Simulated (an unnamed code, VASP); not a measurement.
# AlP: VASP beside the unnamed code

Aim: how closely do two programs agree when they are given the same cell, functional and k mesh? The cell is taken from a series of VASP runs on this material, whose earlier steps may have relaxed, scaled or displaced it; both programs get it as it stands.

Method: plane waves, with VASP 6.6.1 beside it; zone-centre phonons at RPBE and relaxation of cell and atoms at HSE06, in the unnamed code.

### 1. The structure

The structure is cubic, space group F-43m (No. 216). Conventional cell: a = 5.538 Å, b = 5.538 Å, c = 5.538 Å, α = 90.00°, β = 90.00°, γ = 90.00°. Nearest to P lie 4 Al at 2.40 Å. Al has 4 P at 2.40 Å nearest. Farther neighbours are not listed.

### 2. The unnamed code: zone-centre phonons, RPBE

The unnamed code runs on its default PAW (the set named soft_2) files.

Second derivatives magnify differences that forces hide, and they need a tight electronic threshold.

input.yaml

```yaml
crystal:
  lattice:
    - [0.0, 2.7692314854, 2.7692314854]
    - [2.7692314854, 0.0, 2.7692314854]
    - [2.7692314854, 2.7692314854, 0.0]
  atoms:
    - { symbol: P, position: [0.25, 0.25, 0.25] }
    - { symbol: Al, position: [0.0, 0.0, 0.0] }
hamiltonian:
  xc: rpbe
  pseudopotentials: { kind: paw }
kpoints:
  mp_grid: { grid: [10, 10, 10] }
scf:
  occupations: { method: fixed }
phonons:
  method: dfpt
  qpoints: [[0, 0, 0]]
  dielectric: true
  rigid_motions: translations
```

Started as:

```bash
> dft run input.yaml --threads 4 --pin off --max-ram 9216MiB --backend cpu --events-out ev --progress --plain --runs-dir out
```

Numbers of over 12 decimals in the logs are rounded to 6 here.

The program printed:

```text
Engine: dft, aarch64-unknown-linux-gnu
Pseudopotentials: kind: paw
Pseudopotential: P, paw, valence charge 5, recommended cutoff 420 eV (normal), P.paw
Pseudopotential: Al, paw, valence charge 3, recommended cutoff 420 eV (normal), Al.paw
Functional definition: RPBE
  parameter kappa = 0.804
  parameter beta = 0.066725
  exchange = rpbe_x(kappa = kappa, mu = beta*pi^2/3)
  correlation = pbe_c(beta = beta)
Crystal: 2 atoms, lattice volume = 42.472 Å³
Basis set: ecut = 420 eV, 869 PW (Γ), exchange–correlation on 54×54×54 points (8 copies of the dense FFT grid, shifted against one another)
Bands: 8, of which v1, the nominal top of the filled ones, is band 4 counted from 1 (3 counted from 0)
Symmetry: 24 space group operations
k-points: 171 of 1000 (irreducible under 4 space group operations, time reversal used)
Non-local potential: P, projectors of the file, l = 0: 2, l = 1: 2, l = 2: 2
Non-local potential: Al, projectors of the file, l = 0: 2, l = 1: 2, l = 2: 1
PAW form: soft (Blöchl's): semilocal exchange-correlation on the pseudo side does not see the compensation charge
PAW frozen core: P, regenerated for the run's functional, and the local potential with it (the file was generated under x = pbe(κ = 0.804, μ = 0.219515), c = pbe(β = 0.066725))
PAW frozen core: Al, regenerated for the run's functional, and the local potential with it (the file was generated under x = pbe(κ = 0.804, μ = 0.219515), c = pbe(β = 0.066725))
PAW one-centre angular grid: P, 110 points (default); XC on 64 Gauss nodes
PAW one-centre angular grid: Al, 110 points (default); XC on 64 Gauss nodes
Initial density: superposition of atomic densities (neutral atoms: chi_scale 0, normalization atom), corrected by the library's trained network
Initial wavefunctions: pseudopotential atomic-orbital guess
Functional: x = rpbe, c = pbe(β = 0.066725)
SCF iter   1: F=—  HF=-1300.652366 eV  |F-HF|=—  |Δ(HF+E_count)|=         —  Δρ=1.73e-3  dr2=1.15e-3  ethr=1.77e-3  ⟨swp⟩=5.5  Hψ=10029  notcnv=0  defer=321
preconditioner: auto → none  [insulator: Δε(μ)=1.732 eV  Ē_g=9.813 eV  n_scr=8 (ndim 8)  ℏωp=16.1 eV  f_vac=0.000  ε∞_Penn≈3.7]
SCF iter   2: F=—  HF=-1300.652038 eV  |F-HF|=—  |Δ(HF+E_count)|=   3.28e-4  Δρ=7.03e-4  dr2=1.37e-4  ethr=1.43e-5  ⟨swp⟩=2.4  Hψ=3619  notcnv=0  defer=336
SCF iter   3: F=—  HF=-1300.652063 eV  |F-HF|=—  |Δ(HF+E_count)|=   2.42e-5  Δρ=1.15e-4  dr2=2.80e-6  ethr=1.71e-6  ⟨swp⟩=2.3  Hψ=2388  notcnv=0  defer=330
SCF iter   4: F=—  HF=-1300.652068 eV  |F-HF|=—  |Δ(HF+E_count)|=   5.20e-6  Δρ=2.00e-5  dr2=1.09e-7  ethr=3.50e-8  ⟨swp⟩=2.3  Hψ=1983  notcnv=0  defer=287
SCF iter   5: F=—  HF=-1300.652068 eV  |F-HF|=—  |Δ(HF+E_count)|=   5.77e-8  Δρ=3.95e-6  dr2=8.23e-9  ethr=1.36e-9  ⟨swp⟩=2.0  Hψ=2054  notcnv=0  defer=246
SCF iter   6: F=—  HF=-1300.652068 eV  |F-HF|=—  |Δ(HF+E_count)|=  1.84e-10  Δρ=1.64e-6  dr2=1.87e-9  ethr=1.03e-10  ⟨swp⟩=2.1  Hψ=2054  notcnv=0  defer=246
SCF iter   7: F=—  HF=-1300.652068 eV  |F-HF|=—  |Δ(HF+E_count)|=  3.60e-10  Δρ=5.55e-7  dr2=2.08e-10  ethr=2.34e-11  ⟨swp⟩=2.5  Hψ=1949  notcnv=0  defer=246
SCF iter   8: F=-1300.652068 eV  HF=-1300.652068 eV  |F-HF|=5.46e-12  |Δ(HF+E_count)|=  4.21e-11  Δρ=1.07e-7  dr2=7.74e-12  ethr=1.25e-12  ⟨swp⟩=9.9  Hψ=10542  notcnv=0
SCF 1 converged in 8 iterations: F = -1300.652068 eV  dr2 = 7.74e-12
  greatest PAW one-centre occupation: 0.779 electrons in one spin orbital (limit 2), on the P atom at site 0 (counted from 0), in its partial waves of l = 0
NSCF: frozen V_eff on 2 k-points
DFPT response loops at Γ: preconditioner auto → none (the input reference at scf.mixing.eps_inf says where Resta's filter doesn't serve); β = 0.50; Broyden in place of MSR1
── the response to a field inside a basis, on 10×10×10 k-points: an SCF that follows is theirs, and a resumed run solves both again ──
Bands: 5, of which v1, the nominal top of the filled ones, is band 4 counted from 1 (3 counted from 0)
k-points: 110 of 1000 (irreducible under 6 space group operations, time reversal used)
Initial density: handed on by an earlier stage of this run
Initial wavefunctions: pseudopotential atomic-orbital guess (no wavefunctions were taken with the density)
Eigensolver: Dense (110 Hₖ)
SCF iter   1: F=—  HF=-1300.651712 eV  |F-HF|=—  |Δ(HF+E_count)|=         —  Δρ=3.09e-5  dr2=9.24e-8  ethr=1.00e-1
preconditioner: auto → none  [insulator: Δε(μ)=1.875 eV  Ē_g=7.730 eV  n_scr=8 (ndim 8)  ℏωp=16.1 eV  f_vac=0.000  ε∞_Penn≈5.3]
SCF iter   2: F=-1300.651713 eV  HF=-1300.651713 eV  |F-HF|=2.04e-7  |Δ(HF+E_count)|=   5.61e-7  Δρ=1.60e-5  dr2=2.01e-8  ethr=1.15e-9
SCF 1 converged in 2 iterations: F = -1300.651713 eV  dr2 = 2.01e-8
DFPT response loops at Γ: mixed as the last ones told, above
SCF converged after 8 iterations
Free energy (F): -1300.652068 eV
Harris-Foulkes:  -1300.652068 eV  (|F-HF|=5.46e-12)
Internal energy: -1300.652068 eV  (E = F + TS)
E sigma→0 (E₀):  -1300.652068 eV
Fermi energy:    4.721352 eV
--- Per-component energies (eV) ---
  E_band       = 3.197415
  E_kinetic    = 92.648848
  E_local      = -84.579301  (includes V_loc(G=0)·N_el)
  E_nonlocal   = 43.292947
  E_hartree    = 25.884356
  E_xc         = -101.313195
  E_vxc        = -89.318351  (∫ρ·V_xc dr)
  E_paw        = -1042.617326  (= ΣΔE_a)
  E_vpaw       = -10.615459  (= ΣTr[D̂ρ^β])
  E_aug_tail   = 0.000002  (compensation charges beyond the density's cutoff)
  E_ewald      = -233.920587
  E_core_change = -0.047811  (= ΣΔE_core)
  E_smearing   = -0.000000  (= −TS)
  E_closure    = 0.000000  (closes the sum)
  Σ components = -1300.652068   (vs F -1300.652068, Δ=0.00e0)
--- Band table (eV; the first three rows and the last of 171) ---
  k-point 0: bands = ["-6.5164", "4.7214", "4.7214", "4.7214", "7.8059", "9.2638", "9.2638", "9.2638"]
  k-point 1: bands = ["-6.4113", "3.8862", "4.6273", "4.6273", "8.2386", "9.4481", "9.4481", "9.4928"]
  k-point 2: bands = ["-6.1083", "2.3987", "4.4128", "4.4128", "8.1451", "9.7771", "9.7771", "10.7345"]
  k-point 170: bands = ["-4.3687", "-0.0456", "1.6234", "2.4657", "8.9582", "10.0823", "11.0258", "11.8006"]
--- Phonons (Γ-DFPT): 2 representative perturbations + reference, on 171 of 1000 k-points (Σ response iterations 6) ---
  k mesh reduced under 4 symmetry operations, with k and −k counted as one. Each operation leaves every solved perturbation unchanged. A smaller set is not considered because the run solves the response to a homogeneous field
  ASR residual: 9.653e-5 → 0.000e0 eV/Å²; symmetrization residual: 2.065e-7 eV/Å²
  ASR residual per site (eV/Å²): 9.65e-5 3.77e-5
  Γ frequencies (cm⁻¹): 0.00 0.00 0.00 421.62 421.62 421.62
  ε∞ (high-frequency dielectric tensor):
        7.967762     0.000000    -0.000000
        0.000000     7.967762     0.000000
       -0.000000     0.000000     7.967762
  ε⁰ (static dielectric tensor: ions relaxed, cell fixed):
       10.269641     0.000000    -0.000000
        0.000000    10.269641    -0.000000
       -0.000000    -0.000000    10.269641
  ε⁰ − ε∞ (ionic part):
        2.301878    -0.000000    -0.000000
       -0.000000     2.301878    -0.000000
       -0.000000    -0.000000     2.301878
  softest optical mode at Γ: 421.62 cm⁻¹; the repairs (sum rule, projections) moved no ω² at Γ by more than (0.93 cm⁻¹)²
  Born effective charges Z* (e; rows j = field, columns β = displacement):
    site 0:
        -2.25677   -0.00000    0.00000
         0.00000   -2.25677   -0.00000
         0.00000   -0.00000   -2.25677
    site 1:
         2.25677    0.00000   -0.00000
        -0.00000    2.25677    0.00000
        -0.00000    0.00000    2.25677
  Z* charge neutrality: 1.586e-4 e pre-enforcement
  solved inside a basis spanned on kpoints, on 10×10×10 k-points, its susceptibility summed on 14×14×14: ε∞ is read to err by 2.1e-2, Z* by 7.3e-3 e (field_mesh: kpoints solves on kpoints); Z* is corrected for what the basis lacks
  optical modes at Γ without the LO–TO term, one row a degenerate level:
      ω (cm⁻¹)  modes    IR ((D/Å)²/amu)
        421.62      3            24.4451
  optical modes at Γ + LO–TO along q̂ = [1.0000, 0.0000, 0.0000]:
      ω (cm⁻¹)  modes    IR ((D/Å)²/amu)
        421.62      2            16.2967
        478.66      1             8.1484
  optical modes at Γ + LO–TO along q̂ = [0.0000, 1.0000, 0.0000]:
      ω (cm⁻¹)  modes    IR ((D/Å)²/amu)
        421.62      2            16.2967
        478.66      1             8.1484
  optical modes at Γ + LO–TO along q̂ = [0.0000, 0.0000, 1.0000]:
      ω (cm⁻¹)  modes    IR ((D/Å)²/amu)
        421.62      2            16.2967
        478.66      1             8.1484
--- Phonons (arbitrary-q DFPT): 1 explicit q-point ---
  q = [0, 0, 0] (of the zone-centre solve; hermiticity 4.38e-8, symmetrization 8.80e-16): 0.00 0.00 0.00 421.62 421.62 421.62
  sum rule: each row above includes the acoustic sum rule's correction from the zone centre's row sums; it moved no ω² by more than (0.92 cm⁻¹)²
```

Elapsed: 15 s, on 4 threads of Arm Neoverse V1, shared host; peak memory 0.51 GiB.

(Part 1 of 3 ends here.)

[Lines on the potential files, build, host, timing and source positions are cut from VASP's logs without a mark.]

[Logs are printed without paths, hosts, clocks, repeated set-up lines and the standing remarks that a program may print on its own settings, such as how far it seeks lower states.]

[Hosts, paths, dates, database ids (printed as entryN), source tags and the programs' standing remarks are cut or masked in the printed files.]
